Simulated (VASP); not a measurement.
# Na3BrO (Pm-3m) in VASP: notebook

One crystal, Na3BrO, is run at these levels: PBEsol; tasks: single point.

Program: VASP 6.6.1. These are calculated values, not measurements. Logs are shortened: lines on timing, memory, paths and dates and some standing lists are left out, and cuts for length are marked.

### Step 1. The crystal as given

Symmetry: Pm-3m, No. 221, cubic system. The conventional cell has a = 4.644 Å, b = 4.644 Å, c = 4.644 Å, α = 90.00°, β = 90.00°, γ = 90.00°. Na (site symmetry 4/mmm) is surrounded by 2 O at 2.32 Å. Around Br (site symmetry m-3m) lie 12 Na at 3.28 Å. Around O (site symmetry m-3m) lie 6 Na at 2.32 Å.

The cell comes from a database or a generator and needn't be the stable form of this composition.

### Step 2. Single point, PBEsol

Contents of INCAR:

```
SYSTEM = Na3BrO
  ALGO = Normal
  EDIFF = 1E-6
  ENCUT = 520
  GGA = PS
  ISIF = 2
  ISMEAR = 0
  LASPH = .TRUE.
  LCHARG = .FALSE.
  LREAL = .FALSE.
  LWAVE = .FALSE.
  NBANDS = 25
  NELM = 100
  PREC = Accurate
  SIGMA = 0.01
```

Contents of KPOINTS:

```
k-points
0
G
  4 4 4
  0 0 0
```

Contents of POSCAR:

```
Na3BrO
1.0
    4.6437374983      0.0000000000      0.0000000000
    0.0000000000      4.6437374983      0.0000000000
    0.0000000000      0.0000000000      4.6437374983
Na Br O
3 1 1
Direct
    0.0000000000      0.5000000000      0.5000000000
    0.5000000000      0.0000000000      0.5000000000
    0.5000000000      0.5000000000      0.0000000000
    0.0000000000      0.0000000000      0.0000000000
    0.5000000000      0.5000000000      0.5000000000
```

Potentials or basis: VASP PAW PBE potentials, release 64 (Na_pv, Br, O).

Launch:

```
$ cat potpaw_PBE.64/Na_pv/POTCAR potpaw_PBE.64/Br/POTCAR potpaw_PBE.64/O/POTCAR > POTCAR
$ mpirun -np 1 vasp_std > vasp.out
```

OUTCAR:

```text
SYSTEM = Na3BrO
   EDIFF = 1E-6
   ENCUT = 520
   GGA = PS
   ISIF = 2
   ISMEAR = 0
   LASPH = .TRUE.
   LREAL = .FALSE.
   NELM = 100
   PREC = Accurate

 ion  position               nearest neighbor table
   1  0.000  0.500  0.500-   5 2.32   5 2.32
   2  0.500  0.000  0.500-   5 2.32   5 2.32
   3  0.500  0.500  0.000-   5 2.32   5 2.32
   4  0.000  0.000  0.000-
   5  0.500  0.500  0.500-   1 2.32   2 2.32   3 2.32   3 2.32   2 2.32   1 2.32

  LATTYP: Found a simple cubic cell.
 ALAT       =     4.6437374983

  Lattice vectors:

 A1 = (   4.6437374983,   0.0000000000,   0.0000000000)
 A2 = (   0.0000000000,   4.6437374983,   0.0000000000)
 A3 = (   0.0000000000,   0.0000000000,   4.6437374983)

Analysis of symmetry for initial positions (statically):
=====================================================================
 Subroutine PRICEL returns:
 Original cell was already a primitive cell.

 Routine SETGRP: Setting up the symmetry group for a
 simple cubic supercell.

 Subroutine GETGRP returns: Found 48 space group operations
 (whereof 48 operations were pure point group operations)
 out of a pool of 48 trial point group operations.

The static configuration has the point symmetry O_h .

Analysis of symmetry for dynamics (positions and initial velocities):
=====================================================================
 Subroutine PRICEL returns:
 Original cell was already a primitive cell.

 Routine SETGRP: Setting up the symmetry group for a
 simple cubic supercell.

 Subroutine GETGRP returns: Found 48 space group operations
 (whereof 48 operations were pure point group operations)
 out of a pool of 48 trial point group operations.

The dynamic configuration has the point symmetry O_h .

 Subroutine INISYM returns: Found 48 space group operations
 (whereof 48 operations are pure point group operations),
 and found     1 'primitive' translations

----------------------------------------------------------------------------------------

                                     Primitive cell

  volume of cell :     100.1389

  direct lattice vectors                    reciprocal lattice vectors
     4.643737498  0.000000000  0.000000000     0.215343783  0.000000000  0.000000000
     0.000000000  4.643737498  0.000000000     0.000000000  0.215343783  0.000000000
     0.000000000  0.000000000  4.643737498     0.000000000  0.000000000  0.215343783

  length of vectors
     4.643737498  4.643737498  4.643737498     0.215343783  0.215343783  0.215343783

  position of ions in fractional coordinates (direct lattice)
     0.000000000  0.500000000  0.500000000
     0.500000000  0.000000000  0.500000000
     0.500000000  0.500000000  0.000000000
     0.000000000  0.000000000  0.000000000
     0.500000000  0.500000000  0.500000000

  ion indices of the primitive-cell ions
   primitive index   ion index
                 1           1
                 2           2
                 3           3
                 4           4
                 5           5

----------------------------------------------------------------------------------------

 KPOINTS: k-points

Automatic generation of k-mesh.
 Grid dimensions read from file:
 generate k-points for:    4    4    4

 Generating k-lattice:

  Cartesian coordinates                     Fractional coordinates (reciprocal lattice)
     0.053835946  0.000000000  0.000000000     0.250000000  0.000000000  0.000000000
     0.000000000  0.053835946  0.000000000     0.000000000  0.250000000  0.000000000
     0.000000000  0.000000000  0.053835946     0.000000000  0.000000000  0.250000000

  Length of vectors
     0.053835946  0.053835946  0.053835946

  Shift w.r.t. Gamma in fractional coordinates (k-lattice)
     0.000000000  0.000000000  0.000000000

 Subroutine IBZKPT returns following result:
 ===========================================

 Found     10 irreducible k-points:

 Following reciprocal coordinates:
            Coordinates               Weight
  0.000000  0.000000  0.000000      1.000000
  0.250000  0.000000  0.000000      6.000000
  0.500000  0.000000  0.000000      3.000000
  0.250000  0.250000  0.000000     12.000000
  0.500000  0.250000  0.000000     12.000000
  0.500000  0.500000  0.000000      3.000000
  0.250000  0.250000  0.250000      8.000000
  0.500000  0.250000  0.250000     12.000000
  0.500000  0.500000  0.250000      6.000000
  0.500000  0.500000  0.500000      1.000000
   k-points           NKPTS =     10   k-points in BZ     NKDIM =     10   number of bands    NBANDS=     25
   number of dos      NEDOS =    301   number of ions     NIONS =      5
   total plane-waves  NPLWV =  46656
   dimension x,y,z NGX =    36 NGY =   36 NGZ =   36
   dimension x,y,z NGXF=    72 NGYF=   72 NGZF=   72
   ions per type =               3   1   1
   NGX,Y,Z   is equivalent  to a cutoff of  12.89, 12.89, 12.89 a.u.
   NGXF,Y,Z  is equivalent  to a cutoff of  25.78, 25.78, 25.78 a.u.
 SYSTEM =  Na3BrO
   PREC   = accura    normal or accurate (medium, high low for compatibility)
   ISTART =      0    job   : 0-new  1-cont  2-samecut
   ICHARG =      2    charge: 1-file 2-atom 10-const
   ISPIN  =      1    spin polarized calculation?
   LNONCOLLINEAR =      F non collinear calculations
   LSORBIT =      F    spin-orbit coupling
   LASPH  =      T    aspherical Exc in radial PAW
   ENCUT  =  520.0 eV  38.22 Ry    6.18 a.u.   8.63  8.63  8.63*2*pi/ulx,y,z
   NELM   =    100;   NELMIN=  2; NELMDL= -5     # of ELM steps
   EDIFF  = 0.1E-05   stopping-criterion for ELM
   LREAL  =      F    real-space projection
   EDIFFG = 0.1E-04   stopping-criterion for IOM
   NSW    =      0    number of steps for IOM
   IBRION =     -1    ionic relax: 0-MD 1-quasi-New 2-CG
   NFREE  =      0    steps in history (QN), initial steepest desc. (CG)
   ISIF   =      2    stress and relaxation
   ISYM   =      2    0-nonsym 1-usesym 2-fastsym
   POTIM  = 0.5000    time-step for ionic-motion
   TEBEG  =    0.0;   TEEND  =   0.0 temperature during run
   PSTRESS=    0.0 pullay stress
   NELECT =      34.0000    total number of electrons
   NUPDOWN=      -1.0000    fix difference up-down
   EMIN   =  10.00;   EMAX   =-10.00  energy-range for DOS
   EFERMI =   0.00;   METHOD = LEGACY
   ISMEAR =     0;   SIGMA  =   0.01  broadening in eV -4-tet -1-fermi 0-gaus
   EFERMI_NEDOS =   21; number of points for ismear=-14 and -15
   IALGO  =     38    algorithm
   IMIX   =      4    mixing-type and parameters
     AMIX     =   0.40;   BMIX     =  1.00
     AMIX_MAG =   1.60;   BMIX_MAG =  1.00
  volume/ion in A,a.u.               =      20.03       135.15
  Fermi-wavevector in a.u.,A,eV,Ry     =   1.142090  2.158236 17.747010  1.304368
  Thomas-Fermi vector in A             =   2.278788
   LORBIT       =      0    0 simple, 1 ext, 2 COOP (PROOUT), +10 PAW based schemes
   GGA     = PS    functional components
   LHFCALC =     F    Hartree Fock is set to
   AEXX    =    0.0000 exact exchange contribution
   IVDW    =     0    specifies the selected vdW correction
   LEPSILON=     F    determine dielectric tensor
   LRPA    =     F    only Hartree local field effects (RPA)
 non-spin polarized calculation
 Gauss-broadening in eV      SIGMA  =   0.01
  energy-cutoff  :      520.00
  volume of cell :      100.14
 maximum number of plane-waves:      2730
 NGX is ok and might be reduce to    36
   NGX = 17   NGY = 17   NGZ = 17

 number of electron      34.0000068 magnetization

 Free energy of the ion-electron system (eV)
  ---------------------------------------------------
  ext. energy  EPLUGINS =         0.00000000
  ---------------------------------------------------
  free energy    TOTEN  =       -18.14494191 eV

  energy without entropy =      -18.14494191  energy(sigma->0) =      -18.14494191

 E-fermi :   0.6478     XC(G=0):  -8.3665

 val. band max:        0.5996079188   @ k =   0.0000   0.0000   0.0000
 cond. band min:       2.3371055378   @ k =   0.0000   0.0000   0.0000
 fundamental gap:      1.7374976190
 Fermi energy:         0.6478016250

 k-point     1 :       0.0000    0.0000    0.0000
  band No.  band energies     occupation
      1     -21.6176      2.00000
      2     -21.6176      2.00000
      3     -21.6176      2.00000
      4     -21.5918      2.00000
      5     -21.5918      2.00000
      6     -21.5918      2.00000
[... 17 lines left out ...]
     24      10.1639      0.00000
     25      10.1639      0.00000

 k-point     2 :       0.2500    0.0000    0.0000
  band No.  band energies     occupation
      1     -21.6154      2.00000
      2     -21.6127      2.00000
      3     -21.6127      2.00000
      4     -21.5942      2.00000
      5     -21.5942      2.00000
      6     -21.5926      2.00000
[... 17 lines left out ...]
     24       9.8423      0.00000
     25      10.2180      0.00000

 k-point     3 :       0.5000    0.0000    0.0000
  band No.  band energies     occupation
      1     -21.6128      2.00000
      2     -21.6046      2.00000
      3     -21.6046      2.00000
      4     -21.5999      2.00000
      5     -21.5999      2.00000
      6     -21.5935      2.00000
[... 17 lines left out ...]
     24      10.0479      0.00000
     25      10.0479      0.00000

 k-point     4 :       0.2500    0.2500    0.0000
  band No.  band energies     occupation
      1     -21.6259      2.00000
      2     -21.6087      2.00000
      3     -21.6058      2.00000
      4     -21.6009      2.00000
      5     -21.5957      2.00000
      6     -21.5803      2.00000
[... 17 lines left out ...]
     24       9.4711      0.00000
     25      10.4422      0.00000
[... 85 lines left out ...]
 k-point     8 :       0.5000    0.2500    0.2500
  band No.  band energies     occupation
      1     -21.6324      2.00000
      2     -21.6266      2.00000
      3     -21.6217      2.00000
      4     -21.5826      2.00000
      5     -21.5759      2.00000
      6     -21.5718      2.00000
[... 17 lines left out ...]
     24      11.1293      0.00000
     25      11.2866      0.00000

 k-point     9 :       0.5000    0.5000    0.2500
  band No.  band energies     occupation
      1     -21.6414      2.00000
      2     -21.6287      2.00000
      3     -21.6287      2.00000
      4     -21.5739      2.00000
      5     -21.5739      2.00000
      6     -21.5630      2.00000
[... 17 lines left out ...]
     24      10.4385      0.00000
     25      11.1117      0.00000

 k-point    10 :       0.5000    0.5000    0.5000
  band No.  band energies     occupation
      1     -21.6405      2.00000
      2     -21.6405      2.00000
      3     -21.6405      2.00000
      4     -21.5629      2.00000
      5     -21.5629      2.00000
      6     -21.5629      2.00000
[... 17 lines left out ...]
     24       9.1635      0.00000
     25      10.2222      0.00000

------------------------ aborting loop because EDIFF is reached ----------------------------------------

  FORCE on cell =-STRESS in cart. coord.  units (eV):
  Direction    XX          YY          ZZ          XY          YZ          ZX
  --------------------------------------------------------------------------------------
  -------------------------------------------------------------------------------------
  Total       -1.1463337     -1.1463337     -1.1463337      0.0000000      0.0000000      0.0000000
  in kB      -18.3408162    -18.3408162    -18.3408162      0.0000000      0.0000000      0.0000000
  external PRESSURE =     -18.3408162 kB  Pullay stress =       0.0000000 kB

 VOLUME and BASIS-vectors are now :
 -----------------------------------------------------------------------------
  energy-cutoff  :      520.00
  volume of cell :      100.14
      direct lattice vectors                 reciprocal lattice vectors
     4.643737498  0.000000000  0.000000000     0.215343783  0.000000000  0.000000000
     0.000000000  4.643737498  0.000000000     0.000000000  0.215343783  0.000000000
     0.000000000  0.000000000  4.643737498     0.000000000  0.000000000  0.215343783

 POSITION                                       TOTAL-FORCE (eV/Angst)
 -----------------------------------------------------------------------------------
      0.00000      2.32187      2.32187         0.000000      0.000000      0.000000
      2.32187      0.00000      2.32187         0.000000      0.000000      0.000000
      2.32187      2.32187      0.00000         0.000000      0.000000      0.000000
      0.00000      0.00000      0.00000         0.000000      0.000000      0.000000
      2.32187      2.32187      2.32187         0.000000      0.000000      0.000000
 -----------------------------------------------------------------------------------
    total drift:                                0.000000      0.000000      0.000000

  FREE ENERGIE OF THE ION-ELECTRON SYSTEM (eV)
  ---------------------------------------------------
  free  energy   TOTEN  =       -18.1449419059 eV

  energy  without entropy=      -18.1449419059  energy(sigma->0) =      -18.14494191
```

Run time: 18 s. Hardware: 1 thread of Intel Xeon Platinum 8375C at 2.90GHz (Ice Lake), shared host; peak memory 0.2 GiB.

What came out:

* Free energy: -18.1449 eV
* Pressure: -1.8 GPa
* Band gap on the k mesh: 1.74 eV, direct

Caveat: the PAW data sets were made with another functional, which shifts forces and pressure a little. As with any semilocal functional, this PBEsol gap is likely too small.

### Step 3. Single point, PBEsol

This run uses another cell than the first one, of 20.49 Å³/atom, 1.023 times its volume.

Contents of INCAR:

```
PREC = Accurate
ENCUT = 520
EDIFF = 1E-7
ISMEAR = 0
SIGMA = 0.01
LREAL = F
LASPH = T
NELM = 100
ALGO = Normal
ISIF = 2
LWAVE = F
LCHARG = T
GGA = PS
LELF = T
LVHAR = T
NBANDS = 25
```

Contents of KPOINTS:

```
regular mesh
0
Gamma
  4 4 4
```

Edit POSCAR of step 2 so:

```diff
@@ -2,5 +2,5 @@
 1.0
-    4.6437374983      0.0000000000      0.0000000000
-    0.0000000000      4.6437374983      0.0000000000
-    0.0000000000      0.0000000000      4.6437374983
+    4.6794599598      0.0000000000      0.0000000000
+    0.0000000000      4.6794599598      0.0000000000
+    0.0000000000      0.0000000000      4.6794599598
 Na Br O
```

Potentials or basis: VASP PAW PBE potentials, release 64 (Na_pv, Br, O).

Launch:

```
$ cat potpaw_PBE.64/Na_pv/POTCAR potpaw_PBE.64/Br/POTCAR potpaw_PBE.64/O/POTCAR > POTCAR
$ mpirun -np 1 vasp_std > vasp.out
```

OUTCAR:

```text
PREC = Accurate
   ENCUT = 520
   EDIFF = 1E-7
   ISMEAR = 0
   LREAL = F
   LASPH = T
   NELM = 100
   ISIF = 2
   GGA = PS

 ion  position               nearest neighbor table
   1  0.000  0.500  0.500-   5 2.34   5 2.34
   2  0.500  0.000  0.500-   5 2.34   5 2.34
   3  0.500  0.500  0.000-   5 2.34   5 2.34
   4  0.000  0.000  0.000-
   5  0.500  0.500  0.500-   1 2.34   2 2.34   3 2.34   3 2.34   2 2.34   1 2.34

  LATTYP: Found a simple cubic cell.
[... 465 lines left out ...]
  Direction    XX          YY          ZZ          XY          YZ          ZX
  --------------------------------------------------------------------------------------
  -------------------------------------------------------------------------------------
  Total       -1.5322244     -1.5322244     -1.5322244     -0.0000000     -0.0000000     -0.0000000
  in kB      -23.9577344    -23.9577344    -23.9577344     -0.0000000     -0.0000000     -0.0000000
  external PRESSURE =     -23.9577344 kB  Pullay stress =       0.0000000 kB

 VOLUME and BASIS-vectors are now :
 -----------------------------------------------------------------------------
  energy-cutoff  :      520.00
  volume of cell :      102.47
      direct lattice vectors                 reciprocal lattice vectors
     4.679459960  0.000000000  0.000000000     0.213699873  0.000000000  0.000000000
     0.000000000  4.679459960  0.000000000     0.000000000  0.213699873  0.000000000
     0.000000000  0.000000000  4.679459960     0.000000000  0.000000000  0.213699873

 POSITION                                       TOTAL-FORCE (eV/Angst)
 -----------------------------------------------------------------------------------
      0.00000      2.33973      2.33973         0.000000      0.000000      0.000000
      2.33973      0.00000      2.33973         0.000000      0.000000      0.000000
      2.33973      2.33973      0.00000         0.000000      0.000000      0.000000
      0.00000      0.00000      0.00000         0.000000      0.000000      0.000000
      2.33973      2.33973      2.33973         0.000000      0.000000      0.000000
 -----------------------------------------------------------------------------------
    total drift:                                0.000000      0.000000      0.000000

  FREE ENERGIE OF THE ION-ELECTRON SYSTEM (eV)
  ---------------------------------------------------
  free  energy   TOTEN  =       -18.1148017623 eV

  energy  without entropy=      -18.1148017623  energy(sigma->0) =      -18.11480176
```

stdout:

```text
POSCAR found type information on POSCAR NaBrO
 POSCAR found :  3 types and       5 ions
 scaLAPACK will be used
 -----------------------------------------------------------------------------
|                                                                             |
|                                                                             |
|     You enforced a specific xc type in the INCAR file but a different       |
|     I HOPE YOU KNOW WHAT YOU ARE DOING!                                     |
|                                                                             |
 -----------------------------------------------------------------------------

 LDA part: xc-table for (Slater+PW92), standard interpolation
 POSCAR, INCAR and KPOINTS ok, starting setup
 FFT: planning ... GRIDC
 FFT: planning ... GRID_SOFT
 FFT: planning ... GRID
 WAVECAR not read
 entering main loop
```

Wall time 23 s (1 thread of Intel Xeon Platinum 8375C at 2.90GHz (Ice Lake), shared host); peak memory 0.2 GiB.

Results:

| Item | Value |
| --- | --- |
| Free energy | -18.1148 eV |
| Pressure | -2.4 GPa |
| Band gap on the k mesh | 1.68 eV, direct |

Caveat: the PAW data sets were made with another functional, which shifts forces and pressure a little. Expect the measured gap to be larger: semilocal functionals such as PBEsol lack the derivative discontinuity.
